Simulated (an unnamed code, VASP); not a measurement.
## MoSe2 in two plane-wave programs

Aim: how closely do two programs agree when they are given the same cell, functional and k mesh? The structure shown comes from an earlier run, which isn't shown and may have moved the atoms alone.

Program: the unnamed code. Level of theory: plane waves, with VASP 6.6.1 beside it; LDA. Results are calculated unless marked as measured.

## Step 1: The structure

The structure is hexagonal, space group P6_3/mmc (No. 194). The conventional cell has a = 3.248 Å, b = 3.248 Å, c = 12.741 Å, α = 90.00°, β = 90.00°, γ = 120.00°. Nearest to Mo lie 6 Se at 2.50 Å. Nearest to Se lie 3 Mo at 2.50 Å. Farther neighbours and most contacts between anions are not listed.

Coordinates:

```cif
data_structure
_symmetry_space_group_name_H-M 'P6_3/mmc'
_symmetry_Int_Tables_number 194
_cell_length_a 3.2483
_cell_length_b 3.2483
_cell_length_c 12.7415
_cell_angle_alpha 90.000
_cell_angle_beta 90.000
_cell_angle_gamma 120.000
_cell_volume 116.43
loop_
_atom_site_label
_atom_site_type_symbol
_atom_site_symmetry_multiplicity
_atom_site_Wyckoff_symbol
_atom_site_fract_x
_atom_site_fract_y
_atom_site_fract_z
_atom_site_occupancy
Mo1 Mo 2 c 0.33333 0.66667 0.25000 1
Se1 Se 4 f 0.33333 0.66667 0.61992 1
```

## Step 2: unnamed code: elastic constants, LDA

The unnamed code runs on its default PAW (the set named soft_2) files.

Elastic constants are differences of stresses under small strains, so they test the stress and the mesh.

The input, input.yaml:

```yaml
crystal:
  lattice:
    - [3.24832837, 0.0, 0.0]
    - [-1.624164185, 2.8131348883, 0.0]
    - [0.0, 0.0, 12.7414828677]
  atoms:
    - { symbol: Mo, position: [0.3333333333, 0.6666666667, 0.25] }
    - { symbol: Mo, position: [0.6666666667, 0.3333333333, 0.75] }
    - { symbol: Se, position: [0.3333333333, 0.6666666667, 0.6199191841] }
    - { symbol: Se, position: [0.6666666667, 0.3333333333, 0.1199191841] }
    - { symbol: Se, position: [0.3333333333, 0.6666666667, 0.8800808159] }
    - { symbol: Se, position: [0.6666666667, 0.3333333333, 0.3800808159] }
kpoints:
  mp_grid: { grid: [9, 9, 2] }
hamiltonian:
  xc: lda
scf:
  occupations: { method: gaussian, width: 0.02 }
output:
  forces: true
  stress: true
  eigenvalues: true
basis:
  ecutwfc: 590.0
elastic:
  mode: relaxed_ion
  stencil: two_point
```

Launch:

```bash
$ dft run input.yaml --threads 8 --pin off --max-ram 16384MiB --backend cpu --events-out ev --progress --plain --runs-dir out
```

Numbers of over 12 decimals in the logs are rounded to 6 here.

The log of the run:

```text
Engine: dft, aarch64-unknown-linux-gnu
Pseudopotentials: kind: paw
Pseudopotential: Mo, paw, valence charge 14, recommended cutoff 420 eV (normal), Mo.paw
Pseudopotential: Se, paw, valence charge 16, recommended cutoff 420 eV (normal), Se.paw
Functional definition: SPW92
  exchange = slater_x
  correlation = pw_c
Crystal: 6 atoms, lattice volume = 116.431 Å³
Basis set: ecut = 590 eV, 3783 PW (Γ)
Bands: 56, of which v1, the nominal top of the filled ones, is band 46 counted from 1 (45 counted from 0)
Symmetry: 24 space group operations
Space group: P63/mmc (ITA 194), of the structure as read, at distance tolerance 4.9e-5 Å
k-points: 24 of 162
Non-local potential: Mo, projectors of the file, l = 0: 3, l = 1: 2, l = 2: 2, l = 3: 1
Non-local potential: Se, projectors of the file, l = 0: 2, l = 1: 2, l = 2: 3, l = 3: 1
PAW form: soft (Blöchl's): semilocal exchange-correlation on the pseudo side does not see the compensation charge
PAW frozen core: Mo, regenerated for the run's functional, and the local potential with it (the file was generated under x = pbe(κ = 0.804, μ = 0.219515), c = pbe(β = 0.066725))
PAW frozen core: Se, regenerated for the run's functional, and the local potential with it (the file was generated under x = pbe(κ = 0.804, μ = 0.219515), c = pbe(β = 0.066725))
PAW one-centre angular grid: Mo, 590 points (default); XC on 64 Gauss nodes
PAW one-centre angular grid: Se, 590 points (default); XC on 64 Gauss nodes
Initial density: superposition of atomic densities (neutral atoms: chi_scale 0, normalization atom), corrected by the library's trained network
Initial wavefunctions: pseudopotential atomic-orbital guess
Functional: x = slater, c = lda
SCF iter   1: F=—  HF=-31223.132413 eV  |F-HF|=—  |Δ(HF+E_count)|=         —  Δρ=7.85e-3  dr2=4.98e-2  ethr=1.77e-3  ⟨swp⟩=6.5  Hψ=4738  notcnv=0  defer=2
preconditioner: auto → Resta (q_TF=auto, 2.623 Å⁻¹)  ε∞=6.5  [insulator: Δε(μ)=0.839 eV  Ē_g=8.801 eV  σ=0.020 eV  W_gap=1.00  n_scr=40 (ndim 8)  ℏωp=20.6 eV  f_vac=0.035  D(μ)=0.00/eV (n_scr^D=0)  ε∞_Penn≈6.5]
SCF iter   2: F=—  HF=-31223.130307 eV  |F-HF|=—  |Δ(HF+E_count)|=   2.11e-3  Δρ=3.95e-3  dr2=9.66e-3  ethr=5.42e-5  ⟨swp⟩=2.0  Hψ=2068  notcnv=0  defer=50
SCF iter   3: F=—  HF=-31223.130108 eV  |F-HF|=—  |Δ(HF+E_count)|=   1.99e-4  Δρ=2.13e-3  dr2=2.52e-3  ethr=1.05e-5  ⟨swp⟩=2.3  Hψ=1808  notcnv=0  defer=50
SCF iter   4: F=—  HF=-31223.130139 eV  |F-HF|=—  |Δ(HF+E_count)|=   3.09e-5  Δρ=2.94e-4  dr2=5.97e-5  ethr=2.74e-6  ⟨swp⟩=2.0  Hψ=1634  notcnv=0  defer=50
SCF iter   5: F=—  HF=-31223.130140 eV  |F-HF|=—  |Δ(HF+E_count)|=   6.11e-7  Δρ=1.13e-4  dr2=1.52e-5  ethr=6.49e-8  ⟨swp⟩=2.0  Hψ=2267  notcnv=0  defer=50
SCF iter   6: F=—  HF=-31223.130138 eV  |F-HF|=—  |Δ(HF+E_count)|=   1.67e-6  Δρ=2.12e-5  dr2=8.63e-7  ethr=1.65e-8  ⟨swp⟩=3.0  Hψ=2501  notcnv=0  defer=50
SCF iter   7: F=—  HF=-31223.130241 eV  |F-HF|=—  |Δ(HF+E_count)|=   1.03e-4  Δρ=5.59e-6  dr2=7.85e-8  ethr=9.38e-10  ⟨swp⟩=2.0  Hψ=1571  notcnv=0  defer=50
SCF iter   8: F=—  HF=-31223.130241 eV  |F-HF|=—  |Δ(HF+E_count)|=   9.58e-9  Δρ=1.07e-6  dr2=1.50e-9  ethr=8.53e-11  ⟨swp⟩=2.0  Hψ=1670  notcnv=0  defer=50
SCF iter   9: F=—  HF=-31223.130241 eV  |F-HF|=—  |Δ(HF+E_count)|=  2.62e-10  Δρ=2.40e-7  dr2=8.15e-11  ethr=1.63e-12  ⟨swp⟩=2.0  Hψ=1673  notcnv=0  defer=50
SCF iter  10: F=—  HF=-31223.130241 eV  |F-HF|=—  |Δ(HF+E_count)|=  1.46e-11  Δρ=6.26e-8  dr2=4.22e-12  ethr=8.86e-14 (applied; sched 1.00e-12)  ⟨swp⟩=2.5  Hψ=2161  notcnv=0  defer=50
[...]
SCF 1 converged in 12 iterations: F = -31223.130241 eV  dr2 = 7.60e-14
  greatest PAW one-centre occupation: 1.000 electrons in one spin orbital (limit 2), on the Se atom at site 5 (counted from 0), in its partial waves of l = 2
relax step   1: F+E_penalty+E_count = -31223.13024054 eV  Δ(F+E_penalty+E_count) = +0.000e0 eV  max|allowed force component| = 1.262e-3 eV/Å  Δτ_max = 0.0000 Å  (12 SCF iters, accepted)
Initial density: handed on by an earlier stage of this run
Initial wavefunctions: pseudopotential atomic-orbital guess (no wavefunctions were taken with the density)
[...]
SCF iter   4: F=—  HF=-31223.130211 eV  |F-HF|=—  |Δ(HF+E_count)|=   3.31e-8  Δρ=1.88e-6  dr2=4.19e-9  ethr=2.02e-10  ⟨swp⟩=3.0  Hψ=4898  notcnv=0  defer=102
SCF iter   5: F=—  HF=-31223.130211 eV  |F-HF|=—  |Δ(HF+E_count)|=   1.45e-9  Δρ=6.31e-7  dr2=6.00e-10  ethr=4.55e-12  ⟨swp⟩=2.0  Hψ=4896  notcnv=0  defer=102
SCF iter   6: F=—  HF=-31223.130211 eV  |F-HF|=—  |Δ(HF+E_count)|=  2.91e-10  Δρ=2.34e-7  dr2=1.19e-10  ethr=6.52e-13 (applied; sched 1.00e-12)  ⟨swp⟩=2.0  Hψ=4873  notcnv=0  defer=102
SCF iter   7: F=—  HF=-31223.130211 eV  |F-HF|=—  |Δ(HF+E_count)|=  1.46e-11  Δρ=1.73e-7  dr2=8.79e-11  ethr=1.30e-13 (applied; sched 1.00e-12)  ⟨swp⟩=3.0  Hψ=4871  notcnv=0  defer=102
SCF iter   8: F=—  HF=-31223.130211 eV  |F-HF|=—  |Δ(HF+E_count)|=  7.28e-12  Δρ=3.98e-8  dr2=2.11e-12  ethr=9.55e-14 (applied; sched 1.00e-12)  ⟨swp⟩=2.0  Hψ=2997  notcnv=0  defer=102
SCF iter   9: F=—  HF=-31223.130211 eV  |F-HF|=—  |Δ(HF+E_count)|=    0.00e0  Δρ=1.10e-8  dr2=1.53e-13  ethr=2.30e-15 (applied; sched 1.00e-12)  ⟨swp⟩=2.0  Hψ=4866  notcnv=0  defer=102
SCF iter  10: F=-31223.130211 eV  HF=-31223.130211 eV  |F-HF|=7.28e-12  |Δ(HF+E_count)|=    0.00e0  Δρ=2.27e-9  dr2=1.06e-14  ethr=1.00e-12  ⟨swp⟩=4.0  Hψ=8264  notcnv=0
SCF 30 converged in 10 iterations: F = -31223.130211 eV  dr2 = 1.06e-14
relax step   4: F+E_penalty+E_count = -31223.13021122 eV  Δ(F+E_penalty+E_count) = -7.138e-8 eV  max|allowed force component| = 3.928e-5 eV/Å  Δτ_max = 0.0002 Å  (10 SCF iters, accepted)
iter 1 solved again at ethr=1.00e-12 eV; its pass at ethr=3.10e-3 eV (dr2=4.30e-12 eV) is discarded
SCF iter   1: F=—  HF=-31223.130211 eV  |F-HF|=—  |Δ(HF+E_count)|=         —  Δρ=2.48e-9  dr2=1.08e-14  ethr=1.00e-12  ⟨swp⟩=2.6  Hψ=10372  notcnv=0
SCF iter   2: F=-31223.130211 eV  HF=-31223.130211 eV  |F-HF|=0.00e0  |Δ(HF+E_count)|=    0.00e0  Δρ=1.37e-9  dr2=2.38e-15  ethr=1.00e-12  ⟨swp⟩=5.0  Hψ=9561  notcnv=0
SCF 31 converged in 2 iterations: F = -31223.130211 eV  dr2 = 2.38e-15
SCF converged after 10 iterations
Free energy (F): -31223.130241 eV
Harris-Foulkes:  -31223.130241 eV  (|F-HF|=0.00e0)
Internal energy: -31223.130241 eV  (E = F + TS)
E sigma→0 (E₀):  -31223.130241 eV
Fermi energy:    13.262300 eV
--- Per-component energies (eV) ---
  E_band       = -1600.438227
  E_kinetic    = 1367.075573
  E_local      = -11548.444503  (includes V_loc(G=0)·N_el)
  E_nonlocal   = -2058.753093
  E_hartree    = 5469.783709
  E_xc         = -783.631677
  E_vxc        = -857.012549  (∫ρ·V_xc dr)
  E_paw        = -13487.827133  (= ΣΔE_a)
  E_vpaw       = 557.129583  (= ΣTr[D̂ρ^β])
  E_aug_tail   = -0.000657  (compensation charges beyond the density's cutoff)
  E_ewald      = -10191.147542
  E_core_change = 9.815082  (= ΣΔE_core)
  E_smearing   = -0.000000  (= −TS)
  E_closure    = -0.000000  (closes the sum)
  Σ components = -31223.130241   (vs F -31223.130241, Δ=0.00e0)
--- Forces (eV/Å), atoms counted from 1 ---
  atom   1  Mo     0.00000000     0.00000000     0.00000000
  atom   2  Mo     0.00000000    -0.00000000     0.00000000
  atom   3  Se     0.00000000     0.00000000     0.00000010
  atom   4  Se    -0.00000000    -0.00000000     0.00000010
  atom   5  Se     0.00000000     0.00000000    -0.00000010
  atom   6  Se    -0.00000000    -0.00000000    -0.00000010
  max |Σ_I F_I| component: 2.31e-18 eV/Å
--- Stress (GPa, compression-positive) ---
       -0.011658      -0.000000       0.000000
        0.000000      -0.011658       0.000000
        0.000000       0.000000       0.001629
  P = ⅓ Tr σ = -0.0072 GPa (-0.072 kbar)
--- Band table (eV; the first three rows and the last of 24) ---
  k-point 0: bands = [... 42 lower, 11.3199, 11.5797, 12.0961, 12.8421, 15.3981, 15.3981, 15.4767, 15.4767, ... 6 higher]
  k-point 1: bands = [... 42 lower, 11.2928, 11.2928, 12.6590, 12.6590, 15.4170, 15.4170, 15.4170, 15.4170, ... 6 higher]
  k-point 2: bands = [... 42 lower, 11.2895, 11.6271, 12.2735, 12.5342, 14.9814, 15.0213, 15.1206, 15.2321, ... 6 higher]
  k-point 23: bands = [... 42 lower, 10.1897, 10.1897, 12.3727, 12.3727, 14.0407, 14.0407, 14.9024, 14.9024, ... 6 higher]
--- Elastic constants: 3 strain directions × 2 members + reference (group order 24) ---
  dense FFT box of the reference and of every strained cell: 27×27×108
  strains applied: 11, 33, 23; error gains: componentwise 1.00 (the most a stress slope's error grows in a printed constant), spectral 1.41 (1 for all six strains in a standard setting)
  reference relaxed by the batch: 3 steps; max|allowed force component| 1.26e-3 eV/Å at the deck's positions, 1.20e-7 at the last accepted step, 1.02e-7 by the solve of record
  largest displacement 7.2e-5 Å; the constants are those of the deck's cell at these positions:
  atoms:
    - { symbol: Mo, position: [0.333333, 0.666667, 0.250000] }
    - { symbol: Mo, position: [0.666667, 0.333333, 0.750000] }
    - { symbol: Se, position: [0.333333, 0.666667, 0.619925] }
    - { symbol: Se, position: [0.666667, 0.333333, 0.119925] }
    - { symbol: Se, position: [0.333333, 0.666667, 0.880075] }
    - { symbol: Se, position: [0.666667, 0.333333, 0.380075] }
  C = ∂σ_k/∂η_j (tension-positive GPa; Voigt order 11 22 33 23 13 12):
       195.697     44.888     13.287      0.000      0.000      0.000
        44.888    195.697     13.287      0.000      0.000      0.000
        13.299     13.299     52.758      0.000      0.000      0.000
         0.000      0.000      0.000     20.607      0.000      0.000
         0.000      0.000      0.000     -0.000     20.607      0.000
        -0.000      0.000      0.000      0.000      0.000     75.404
  reference stress σ⁰ (GPa):      0.012      0.012     -0.002     -0.000     -0.000      0.000
  C* (energy form; C + prestress term) asymmetry max|C*_kj − C*_jk| = 1.216e-3 GPa — a small one proves nothing (zero by symmetry where the batch's group is 432, −43m or m−3m); a large one is finite-difference/SCF noise where every solve meets its electron count
  moduli (Voigt/Reuss/Hill, GPa): K = 65.23/42.12/53.68   G = 48.17/32.20/40.18   E = 96.47   ν = 0.200
  mechanically stable: yes (min eigenvalue of sym C = 20.61 GPa)
  strain η (Voigt 11):  stress-route row diagonal C_11 = 195.70 GPa, energy-path curvature d²(F+E_count+ΔE)/dδ²/Ω₀ = 195.60 GPa
         δ    σ_11 (GPa)             F (eV)   n_scf  n_hpsi   n_pw
    -2.000e-3      -0.3830      -31223.1299720       2   20696   3822   relax 5 steps, max|allowed force component| 1.58e-5 eV/Å
     2.000e-3       0.3997      -31223.1299412       2   20754   3836   relax 3 steps, max|allowed force component| 4.84e-6 eV/Å
  strain η (Voigt 33):  stress-route row diagonal C_33 = 52.76 GPa, energy-path curvature d²(F+E_count+ΔE)/dδ²/Ω₀ = 52.72 GPa
         δ    σ_33 (GPa)             F (eV)   n_scf  n_hpsi   n_pw
    -2.000e-3      -0.1096      -31223.1301600       2    9979   3824   relax 3 steps, max|allowed force component| 1.31e-6 eV/Å
     2.000e-3       0.1015      -31223.1301680       2   10030   3829   relax 3 steps, max|allowed force component| 1.69e-6 eV/Å
  strain η (Voigt 23):  stress-route row diagonal C_44 = 20.61 GPa, energy-path curvature d²(F+E_count+ΔE)/dδ²/Ω₀ = 20.58 GPa
         δ    σ_23 (GPa)             F (eV)   n_scf  n_hpsi   n_pw
    -2.000e-3      -0.0412      -31223.1302112       2   20769   3827   relax 3 steps, max|allowed force component| 3.89e-5 eV/Å
     2.000e-3       0.0412      -31223.1302112       2   20847   3827   relax 4 steps, max|allowed force component| 3.93e-5 eV/Å
```

Wall time 70 s (8 threads of Arm Neoverse V2, shared host); peak memory 1.1 GiB.

(Continued in part 2 of 2.)

[Lines on the potential files, build, host, timing and source positions are cut from VASP's logs without a mark.]

[Logs are printed without paths, hosts, clocks, repeated set-up lines and the standing remarks that a program may print on its own settings, such as how far it seeks lower states.]

[Hosts, paths, dates, database ids (printed as entryN), source tags and the programs' standing remarks are cut or masked in the printed files.]

[VASP runs that did not converge can be left out without a line of their own.]
